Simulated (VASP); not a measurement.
## SnS2: GW quasiparticle gap

Wanted: how far GW moves the Kohn-Sham levels of SnS2. The cell is of the CdI2 type, one of the forms listed for this formula. The start joins lattice constants measured in a paper with the fractional positions of a database entry.

Calculated with VASP 6.6.1; PBE; plane waves and PAW (Sn_d_GW, S_GW), in the first sound run; inputs show where later runs differ.

## 1. The structure

Symmetry: P-3m1, No. 164, trigonal system. The conventional cell has a = 3.646 Å, b = 3.646 Å, c = 5.893 Å, α = 90.00°, β = 90.00°, γ = 120.00°. Nearest to Sn lie 6 S at 2.58 Å. S has 3 Sn at 2.58 Å nearest. Farther neighbours and most contacts between anions are not listed.

Structure file:

```xyz
3
Lattice="3.6456 0.0000 0.0000 -1.8228 3.1572 0.0000 0.0000 0.0000 5.8934" Properties=species:S:1:pos:R:3 pbc="T T T"
Sn    0.0000    0.0000    0.0000
S     0.0000    2.1048    1.4862
S     1.8228    1.0524    4.4072
```

## 2. Ground state

The orbitals come from a self-consistent PBE run with a tight EDIFF and a narrow smearing. KPOINTS_OPT adds the bands along a path, which shows whether the mesh holds the band edges.

File INCAR:

```
SYSTEM = SnS2
PREC = Accurate
ENCUT = 300
EDIFF = 1E-08
NELM = 100
ISMEAR = 0
SIGMA = 0.01
LREAL = .FALSE.
ALGO = Normal
GGA = PE
NBANDS = 19
LORBIT = 11
LWAVE = .TRUE.
LCHARG = .FALSE.
KPAR = 8
```

File POSCAR:

```
SnS2
1.0
    3.6456000000      0.0000000000      0.0000000000
   -1.8228000000      3.1571820000      0.0000000000
    0.0000000000      0.0000000000      5.8934000000
Sn S
1 2
Direct
    0.0000000000      0.0000000000      0.0000000000
    0.3333333300      0.6666666700      0.2521773073
    0.6666666700      0.3333333300      0.7478226927
```

File KPOINTS:

```
Automatic mesh
0
Gamma
6 6 4
0 0 0
```

File KPOINTS_OPT:

```
Line mode
12
Line-mode
Reciprocal
  0.00000000   0.00000000   0.00000000 GAMMA
  0.50000000   0.00000000   0.00000000 M

  0.50000000   0.00000000   0.00000000 M
  0.33333333   0.33333333   0.00000000 K

  0.33333333   0.33333333   0.00000000 K
  0.00000000   0.00000000   0.00000000 GAMMA

  0.00000000   0.00000000   0.00000000 GAMMA
  0.00000000   0.00000000   0.50000000 A

  0.00000000   0.00000000   0.50000000 A
  0.50000000   0.00000000   0.50000000 L

  0.50000000   0.00000000   0.50000000 L
  0.33333333   0.33333333   0.50000000 H

  0.33333333   0.33333333   0.50000000 H
  0.00000000   0.00000000   0.50000000 A

  0.50000000   0.00000000   0.50000000 L
  0.50000000   0.00000000   0.00000000 M

  0.33333333   0.33333333   0.00000000 K
  0.33333333   0.33333333   0.50000000 H
```

The projector-augmented-wave data sets are Sn_d_GW and S_GW (PBE family, release 64).

The run is started by

```sh
mpirun -np 8 vasp_std
```

Log:

```text
[banner, memory and clock lines left out]
running    8 mpi-ranks, on    1 nodes
 distrk:  each k-point on    1 cores,    8 groups
 distr:  one band on    1 cores,    1 groups

 POSCAR found type information on POSCAR SnS
 POSCAR found :  2 types and       3 ions
|                                                                             |
|           W    W    AA    RRRRR   N    N  II  N    N   GGGG   !!!           |
|           W    W   A  A   R    R  NN   N  II  NN   N  G    G  !!!           |
|           W    W  A    A  R    R  N N  N  II  N N  N  G       !!!           |
|           W WW W  AAAAAA  RRRRR   N  N N  II  N  N N  G  GGG   !            |
|           WW  WW  A    A  R   R   N   NN  II  N   NN  G    G                |
|           W    W  A    A  R    R  N    N  II  N    N   GGGG   !!!           |
|                                                                             |
|     For optimal performance we recommend to set                             |
|       NCORE = 2 up to number-of-cores-per-socket                            |
|     NCORE specifies how many cores store one orbital (NPAR=cpu/NCORE).      |
|     This setting can greatly improve the performance of VASP for DFT.       |
|     The default, NCORE=1 might be grossly inefficient on modern             |
|     multi-core architectures or massively parallel machines. Do your        |
|     Unfortunately you need to use the default for GW and RPA                |
|     calculations (for HF NCORE is supported but not extensively tested      |
|     yet).                                                                   |
|                                                                             |

 LDA part: xc-table for (Slater+PW92), standard interpolation
 POSCAR, INCAR and KPOINTS ok, starting setup
 FFT: planning ... GRIDC
 FFT: planning ... GRID_SOFT
 FFT: planning ... GRID
 WAVECAR not read
 entering main loop
       N       E                     dE             d eps       ncg     rms          rms(c)
DAV:   1     0.136849992695E+03    0.13685E+03   -0.87359E+03  1312   0.369E+03
DAV:   2    -0.186564317163E+01   -0.13872E+03   -0.13451E+03  1514   0.643E+02
DAV:   3    -0.133212755858E+02   -0.11456E+02   -0.11401E+02  1460   0.101E+02
DAV:   4    -0.136163125051E+02   -0.29504E+00   -0.29463E+00  1652   0.131E+01
DAV:   5    -0.136316898593E+02   -0.15377E-01   -0.15375E-01  1412   0.273E+00    0.871E+00
DAV:   6    -0.131406031900E+02    0.49109E+00   -0.10414E+00  1552   0.306E+01    0.541E+00
DAV:   7    -0.131055719599E+02    0.35031E-01   -0.26118E-01  1320   0.612E+00    0.215E+00
DAV:   8    -0.131059407382E+02   -0.36878E-03   -0.29436E-02  1242   0.436E+00    0.146E-01
DAV:   9    -0.131054560647E+02    0.48467E-03   -0.51300E-03  1322   0.168E+00    0.816E-02
DAV:  10    -0.131055886725E+02   -0.13261E-03   -0.88741E-04  1556   0.242E-01    0.318E-02
DAV:  11    -0.131055836661E+02    0.50064E-05   -0.70604E-05  1420   0.818E-02    0.114E-02
DAV:  12    -0.131055923382E+02   -0.86721E-05   -0.13230E-05  1074   0.420E-02    0.354E-03
DAV:  13    -0.131055922702E+02    0.67962E-07   -0.19456E-06  1488   0.240E-02    0.172E-03
DAV:  14    -0.131055922984E+02   -0.28182E-07   -0.35386E-07  1070   0.489E-03    0.529E-04
DAV:  15    -0.131055922504E+02    0.47947E-07   -0.44111E-08  1360   0.364E-03    0.132E-04
DAV:  16    -0.131055922458E+02    0.46280E-08   -0.30612E-09   729   0.563E-04
   1 F= -.13105592E+02 E0= -.13105592E+02  d E =-.154829E-43
 Start KPOINTS_OPT (optional k-point list driver)
k-point batch [1-24\108]
       N       E                     dE             ncg
DAV:   1    -0.838405526984E+03   -0.13345E+05     1300
DAV:   2    -0.428073923439E+04   -0.34423E+04     1552
DAV:   3    -0.455122373793E+04   -0.27048E+03     1472
DAV:   4    -0.455797178735E+04   -0.67480E+01     1581
DAV:   5    -0.455839594877E+04   -0.42416E+00     1418
DAV:   6    -0.455841851508E+04   -0.22566E-01     1634
DAV:   7    -0.455841881846E+04   -0.30338E-03     1302
DAV:   8    -0.455841882803E+04   -0.95637E-05     1626
DAV:   9    -0.455841882832E+04   -0.29480E-06     1303
DAV:  10    -0.455841882833E+04   -0.56116E-08     1082
[...]
k-point batch [97-108\108]
       N       E                     dE             ncg
DAV:   1     0.760022385116E+04   -0.95124E+04      647
DAV:   2     0.591084355401E+04   -0.16894E+04      776
DAV:   3     0.577780228064E+04   -0.13304E+03      738
DAV:   4     0.577465021662E+04   -0.31521E+01      816
DAV:   5     0.577447744957E+04   -0.17277E+00      696
DAV:   6     0.577447274863E+04   -0.47009E-02      821
DAV:   7     0.577447267936E+04   -0.69263E-04      666
DAV:   8     0.577447267702E+04   -0.23374E-05      799
DAV:   9     0.577447267694E+04   -0.87462E-07      645
DAV:  10     0.577447267694E+04   -0.14679E-08      550
 writing wavefunctions
```

Wall time 16 s (8 MPI ranks of Intel Xeon Platinum 8375C at 2.90GHz (Ice Lake), shared host); peak memory 1.4 GiB.

The logs omit lines about the potential files and the build; timing stands in the text.

Parts of OUTCAR (step 2):

```text
ion  position               nearest neighbor table
   1  0.000  0.000  0.000-   2 2.58   3 2.58   3 2.58   2 2.58   3 2.58   2 2.58
   2  0.333  0.667  0.252-   1 2.58   1 2.58   1 2.58
   3  0.667  0.333  0.748-   1 2.58   1 2.58   1 2.58

  LATTYP: Found a hexagonal cell.
 ALAT       =     3.6456000000
 C/A-ratio  =     1.6165788896

 Subroutine GETGRP returns: Found 12 space group operations
 (whereof 12 operations were pure point group operations)

The static configuration has the point symmetry D_3d.

 Found     24 irreducible k-points:

   k-points           NKPTS =     24   k-points in BZ     NKDIM =     24   number of bands    NBANDS=     19

   dimension x,y,z NGX =    24 NGY =   24 NGZ =   36
   dimension x,y,z NGXF=    48 NGYF=   48 NGZF=   72

   ENCUT  =  300.0 eV  22.05 Ry    4.70 a.u.   5.15  5.15  8.32*2*pi/ulx,y,z

   NELECT =      26.0000    total number of electrons

 k-points in reciprocal lattice and weights: Automatic mesh
   0.00000000  0.00000000  0.00000000       0.007
   0.16666667  0.00000000  0.00000000       0.042
   0.33333333 -0.00000000  0.00000000       0.042
   0.50000000 -0.00000000  0.00000000       0.021
   0.16666667  0.16666667  0.00000000       0.042
   0.33333333  0.16666667  0.00000000       0.083
   0.33333333  0.33333333  0.00000000       0.014
   0.00000000  0.00000000  0.25000000       0.014
   0.16666667  0.00000000  0.25000000       0.042
[...]
0.33333333  0.16666667  0.50000000       0.083
   0.33333333  0.33333333  0.50000000       0.014

 average (electrostatic) potential at core
       1 -76.4216       2 -89.9904       3 -89.9904

 E-fermi :   3.8591

 k-point     1 :       0.0000    0.0000    0.0000
  band No.  band energies     occupation
    ...
      9       3.1809      2.00000
     10       3.1809      2.00000
     11       3.4450      2.00000
     12       3.4450      2.00000
     13       3.7639      2.00000
     14       5.6855      0.00000
     15       7.4713      0.00000
     16       9.2314      0.00000
     17       9.2314      0.00000
     18      12.6642      0.00000
    ...

 k-point     2 :       0.1667    0.0000    0.0000
  band No.  band energies     occupation
    ...
      9       1.3114      2.00000
     10       2.4051      2.00000
     11       2.4242      2.00000
     12       3.6744      2.00000
     13       3.7318      2.00000
     14       6.6323      0.00000
     15       8.2646      0.00000
     16       9.2609      0.00000
     17       9.6863      0.00000
     18      11.6645      0.00000
    ...

 k-point     3 :       0.3333   -0.0000    0.0000
  band No.  band energies     occupation
    ...
      9      -0.1476      2.00000
     10       1.0755      2.00000
     11       1.6071      2.00000
     12       3.2933      2.00000
     13       3.5847      2.00000
     14       5.8946      0.00000
     15       8.4499      0.00000
     16       9.9313      0.00000
     17      10.0767      0.00000
     18      10.9054      0.00000
    ...

  Total        1.1749667      1.1749665      0.7008688      0.0000000      0.0000000      0.0000000
  in kB       27.7524654     27.7524617     16.5543738      0.0000000      0.0000000      0.0000000
  external PRESSURE =      24.0197670 kB  Pullay stress =       0.0000000 kB

  energy-cutoff  :      300.00
  volume of cell :       67.83
      direct lattice vectors                 reciprocal lattice vectors
     3.645600000  0.000000000  0.000000000     0.274303270  0.158369077  0.000000000
    -1.822800000  3.157182000  0.000000000     0.000000000  0.316738154  0.000000000
     0.000000000  0.000000000  5.893400000     0.000000000  0.000000000  0.169681338

 POSITION                                       TOTAL-FORCE (eV/Angst)
 -----------------------------------------------------------------------------------
      0.00000      0.00000      0.00000        -0.000000      0.000000     -0.000000
     -0.00000      2.10479      1.48618         0.000000      0.000000      0.010138
      1.82280      1.05239      4.40722         0.000000     -0.000000     -0.010138
 -----------------------------------------------------------------------------------
    total drift:                               -0.000000     -0.000000      0.000000

  FREE ENERGIE OF THE ION-ELECTRON SYSTEM (eV)
  ---------------------------------------------------
  free  energy   TOTEN  =       -13.1055922458 eV

  energy  without entropy=      -13.1055922458  energy(sigma->0) =      -13.10559225

 total charge
# of ion       s       p       d       f       tot
--------------------------------------------------
    1        0.978   0.972  10.231   0.051  12.233
    2        1.366   2.309   0.030   0.000   3.705
    3        1.366   2.309   0.030   0.000   3.705
--------------------------------------------------
tot          3.710   5.591  10.292   0.051  19.644

[... 3 further parts left out ...]
```

This step gave:

| Item | Value |
| --- | --- |
| free energy (TOTEN) | -13.11 eV |
| Fermi energy | 3.859 eV |
| pressure | 2.402 GPa |
| least gap on mesh and path | 1.378 eV |
| least direct gap on mesh and path | 1.888 eV |

The highest empty bands on the path are converged less tightly, to about 0.1 eV. Electronic bands along the path, in eV, zero at the valence-band top; v1 is the highest filled band, c1 the lowest empty one:

```csv
point,v4,v3,v2,v1,c1,c2,c3,c4
Γ,-0.61,-0.34,-0.34,-0.03,1.90,3.68,5.44,5.44
0.45 of the way,-1.97,-1.70,-0.15,-0.13,2.70,4.61,6.07,6.08
M,-2.77,-2.50,-1.08,-0.29,1.71,4.44,5.90,6.04
0.45 of the way,-3.06,-2.71,-1.11,-1.08,2.03,5.57,5.99,6.63
K,-3.53,-3.20,-1.45,-1.45,1.94,6.84,6.84,7.69
0.55 of the way,-3.01,-1.11,-1.00,-0.11,2.81,5.49,5.56,6.33
Γ,-0.61,-0.34,-0.34,-0.03,1.90,3.68,5.44,5.44
0.55 of the way,-0.67,-0.67,-0.25,-0.25,2.69,3.73,5.29,5.29
A,-0.70,-0.70,-0.20,-0.20,3.09,3.75,5.18,5.18
0.45 of the way,-1.57,-1.56,-1.35,-0.36,2.45,5.12,6.25,6.25
L,-2.33,-1.82,-0.75,-0.65,1.44,4.64,5.47,6.36
0.45 of the way,-3.28,-2.47,-0.59,-0.43,2.19,5.06,5.93,6.12
H,-4.06,-3.58,-0.36,-0.36,2.97,5.26,5.26,7.00
0.45 of the way,-2.76,-1.91,-0.80,-0.78,2.70,5.36,6.28,6.35
A,-0.70,-0.70,-0.20,-0.20,3.09,3.75,5.18,5.18
jump to L,-2.33,-1.82,-0.75,-0.65,1.44,4.64,5.47,6.36
0.45 of the way,-2.41,-2.31,-0.71,-0.49,1.40,4.57,6.13,6.40
M,-2.77,-2.50,-1.08,-0.29,1.71,4.44,5.90,6.04
jump to K,-3.53,-3.20,-1.45,-1.45,1.94,6.84,6.84,7.69
0.45 of the way,-3.79,-3.37,-0.97,-0.97,2.35,6.10,6.10,7.41
H,-4.06,-3.58,-0.36,-0.36,2.97,5.26,5.26,7.00
```

Of the projections kept (Sn, S), the largest for each band there; the rest of the weight can lie on other orbitals:

```csv
point,v4,v3,v2,v1,c1,c2,c3,c4
Γ,S 0.80,S 0.89,S 0.89,S 0.90,S 0.52,Sn 0.60,Sn 0.73,Sn 0.73
M,S 0.78,S 0.69,S 0.86,S 0.90,Sn 0.51,Sn 0.56,S 0.63,Sn 0.60
K,S 0.69,S 0.64,S 0.91,S 0.91,S 0.51,S 0.61,S 0.61,Sn 0.51
Γ,S 0.80,S 0.89,S 0.89,S 0.90,S 0.52,Sn 0.60,Sn 0.73,Sn 0.73
A,S 0.81,S 0.81,S 0.89,S 0.89,S 0.54,Sn 0.62,Sn 0.75,Sn 0.75
L,S 0.67,S 0.76,S 0.88,S 0.91,Sn 0.51,S 0.63,Sn 0.62,S 0.51
```

The electronic bands as a text plot (rows in eV, shown from -7.1 to 5.2 only):

```
    4.9 |    +             ++        +++++ ++        +  +
    4.4 |  ++ ++++                  +     +           +  ++++
    3.9 |++                  +++++++                   ++
    3.4 |
    2.9 |  ++            ++++    +++++        +++++++++++      ++
    2.4 | +  +          +    +  +     ++     +                +
    1.8 |+    ++++++++++      ++        +   +              +++
    1.3 |                                +++             ++
    0.8 |
    0.3 |
   -0.2 |*********      ****************     ****     ***  **   *
   -0.7 |**   **  *    *   **********   ******   ***********  **
   -1.2 | **    *******  **      *  ****              *     **
   -1.8 |   **      * ***   *     **********       ******
   -2.3 |  * ****          **        *  *** *     * **   ****
   -2.8 |     ******* **  **          *    ***   * * *     **
   -3.3 |   *      ********            *      * *** *        ***
   -3.8 |    **    ** ***                    **** **         ****
   -4.3 |      ****                     **   ** **         **
   -4.8 |                        *****    ***         *****
   -5.3 |                       *     *             **
   -5.9 |*****           *******       *           *
   -6.4 |     **        *               *        **
   -6.9 |       ********                 ********        ********
         Γ      M    K        Γ   A       L    H       A|L M|K  H
```

The cell has a gap of 1.38 eV on mesh and path and a pressure of +2.4 GPa, which holds the misfit of the given cell and coordinates with this functional, and any error of cutoff, mesh and data sets. Spin-orbit coupling is left out, which can shift or reorder these edges.

## 3. Empty bands, functional PBE

ALGO = Exact makes the empty bands from the converged ground state in one step. LOPTICS writes the k-derivatives of the orbitals (WAVEDER), which give the long-wavelength limit of the screening.

File INCAR:

```
SYSTEM = SnS2
PREC = Accurate
ENCUT = 300
ISMEAR = 0
SIGMA = 0.01
LREAL = .FALSE.
GGA = PE
NBANDS = 440
ALGO = Exact
NELM = 1
LWAVE = .TRUE.
LCHARG = .FALSE.
LOPTICS = .TRUE.
NEDOS = 1000
CSHIFT = 0.1
```

POSCAR is that of step 2.

KPOINTS is that of step 2.

The run is started by

```sh
mpirun -np 8 vasp_std
```

Log:

```text
[banner, memory and clock lines left out]
running    8 mpi-ranks, on    1 nodes
 distrk:  each k-point on    8 cores,    1 groups
 distr:  one band on    1 cores,    8 groups

 POSCAR found type information on POSCAR SnS
 POSCAR found :  2 types and       3 ions
 [... a notice as in an earlier step ...]

 LDA part: xc-table for (Slater+PW92), standard interpolation
 found WAVECAR, reading the header
  number of bands has changed, file:    19 present:   440
  trying to continue reading WAVECAR, but it might fail
 POSCAR, INCAR and KPOINTS ok, starting setup
 FFT: planning ... GRIDC
 FFT: planning ... GRID_SOFT
 FFT: planning ... GRID
 reading WAVECAR
 random initialization beyond band           19
 the WAVECAR file was read successfully
 initial charge from wavefunction
 entering main loop
       N       E                     dE             d eps       ncg     rms          rms(c)
DIA:   1    -0.131055922580E+02   -0.13106E+02    0.00000E+00     0   0.000E+00
   1 F= -.13105592E+02 E0= -.13105592E+02  d E =-.195845E-27
 writing wavefunctions
 optical routines
 imaginary and real dielectric function
 recalculating local potential from charge density
 direction            1
 direction            2
 direction            3
```

The job ended after 14 s (8 MPI ranks; peak memory 1.4 GiB; 1.8 min of CPU time).

OUTCAR, selected parts (step 3):

```text
The static configuration has the point symmetry D_3d.

 Found     24 irreducible k-points:

   k-points           NKPTS =     24   k-points in BZ     NKDIM =     24   number of bands    NBANDS=    440

   NELECT =      26.0000    total number of electrons

 E-fermi :   3.8371

 k-point     1 :       0.0000    0.0000    0.0000
  band No.  band energies     occupation
    ...
      9       3.1809      2.00000
     10       3.1809      2.00000
     11       3.4450      2.00000
     12       3.4450      2.00000
     13       3.7639      2.00000
     14       5.6855      0.00000
     15       7.4713      0.00000
     16       9.2314      0.00000
     17       9.2314      0.00000
     18      12.6641      0.00000
    ...

  Total        1.1749857      1.1749855      0.7009325     -0.0000000      0.0000000      0.0000000
  in kB       27.7529146     27.7529109     16.5558792     -0.0000000      0.0000000      0.0000000
  external PRESSURE =      24.0205683 kB  Pullay stress =       0.0000000 kB

 POSITION                                       TOTAL-FORCE (eV/Angst)
 -----------------------------------------------------------------------------------
      0.00000      0.00000      0.00000        -0.000000      0.000000      0.000000
     -0.00000      2.10479      1.48618         0.000000      0.000000      0.010103
      1.82280      1.05239      4.40722        -0.000000      0.000000     -0.010103
 -----------------------------------------------------------------------------------
    total drift:                               -0.000000     -0.000000      0.000000

  FREE ENERGIE OF THE ION-ELECTRON SYSTEM (eV)
  ---------------------------------------------------
  free  energy   TOTEN  =       -13.1055922580 eV

  energy  without entropy=      -13.1055922580  energy(sigma->0) =      -13.10559226

 plasma frequency squared (from intraband transitions) (eV^2)
  --------------------------------------------------------------------------------------
       0.000       0.000       0.000
       0.000       0.000      -0.000
       0.000       0.000       0.000

[... 12 parts as in an earlier step ...]

[... 1 further part left out ...]
```

The gap is read on the k-mesh alone, so it is an upper bound where the band edges lie off the mesh.

A gap read on the k-mesh alone can miss the band edges.

This step gave:

| Quantity | Value |
| --- | --- |
| gap on the k-mesh | 1.449 eV |
| least direct gap on the k-mesh | 1.888 eV |

WAVECAR now holds 440 bands for 26 electrons. Its independent-particle dielectric tensor has xx, yy, zz = 9.7, 9.7, 8.7 on this mesh, which isn't tested for convergence in mesh or bands and lacks local fields.

[end of part 1 of 3]

[Lines on the potential files, build, host, timing and source positions are cut from VASP's logs without a mark.]

[Logs are printed without paths, hosts, clocks, repeated set-up lines and the standing remarks that a program may print on its own settings, such as how far it seeks lower states.]

[Hosts, paths, dates, database ids (printed as entryN), source tags and the programs' standing remarks are cut or masked in the printed files.]

[Pressures printed for these runs are not shown converged in the cutoff: they can be off by several GPa and have the wrong sign.]

[In band tables of VASP the shares of atoms and orbitals are scaled to a sum of 1 inside the atoms' spheres.]
